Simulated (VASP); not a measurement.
## TlF (database structure): one r²SCAN single-point calculation in two programs

```
Tl F
1.0
     0.00000    2.75636    2.75636
     2.75636    0.00000    2.75636
     2.75636    2.75636    0.00000
Tl F
1 1
Direct
  0.00000 0.00000 0.00000
  0.50000 0.50000 0.50000
```

Each program uses its own PAW datasets. VASP's cell holds 20 valence electrons and the unnamed code's 20. The unnamed code's stress includes a Pulay correction; VASP's doesn't.

Cutoffs: 520 eV in VASP, 500 eV in the unnamed code. k meshes: 8×8×8 and 8×8×8.

|  | VASP | unnamed code |
| --- | --- | --- |
| gap between bands v and c | 2.27 eV | 2.27 eV |
| least direct gap | 2.27 eV | 2.27 eV |
| pressure | 1.0 GPa | 1.2 GPa |

Band v is the last that the valence electrons fill when counted band by band, and c is the next. Levels in eV from the top of v, the unnamed code:

| point | v−1 | v | c | c+1 |
| --- | --- | --- | --- | --- |
| Γ | -2.88 | -2.88 | 10.60 | 10.60 |
| X | -3.22 | -2.40 | 4.24 | 7.66 |
| K | -2.96 | -1.09 | 4.64 | 5.00 |
| L | -2.60 | 0.00 | 2.27 | 8.02 |
| W | -3.54 | -0.87 | 5.11 | 5.11 |

VASP:

```json
{"point": "Γ", "v−1": "-2.87", "v": "-2.87", "c": "10.59", "c+1": "10.59"}
{"point": "X", "v−1": "-3.21", "v": "-2.41", "c": "4.24", "c+1": "7.66"}
{"point": "K", "v−1": "-2.95", "v": "-1.10", "c": "4.64", "c+1": "5.00"}
{"point": "L", "v−1": "-2.59", "v": "0.00", "c": "2.27", "c+1": "8.02"}
{"point": "W", "v−1": "-3.53", "v": "-0.88", "c": "5.11", "c+1": "5.11"}
```

Run time: the r2SCAN single point behind this (2 atoms in its input) took 76 s of wall time on one MPI rank of Intel Xeon Platinum 8488C. Command: `mpirun -np 1 vasp_std`. The host was shared with other jobs, which can slow a run.
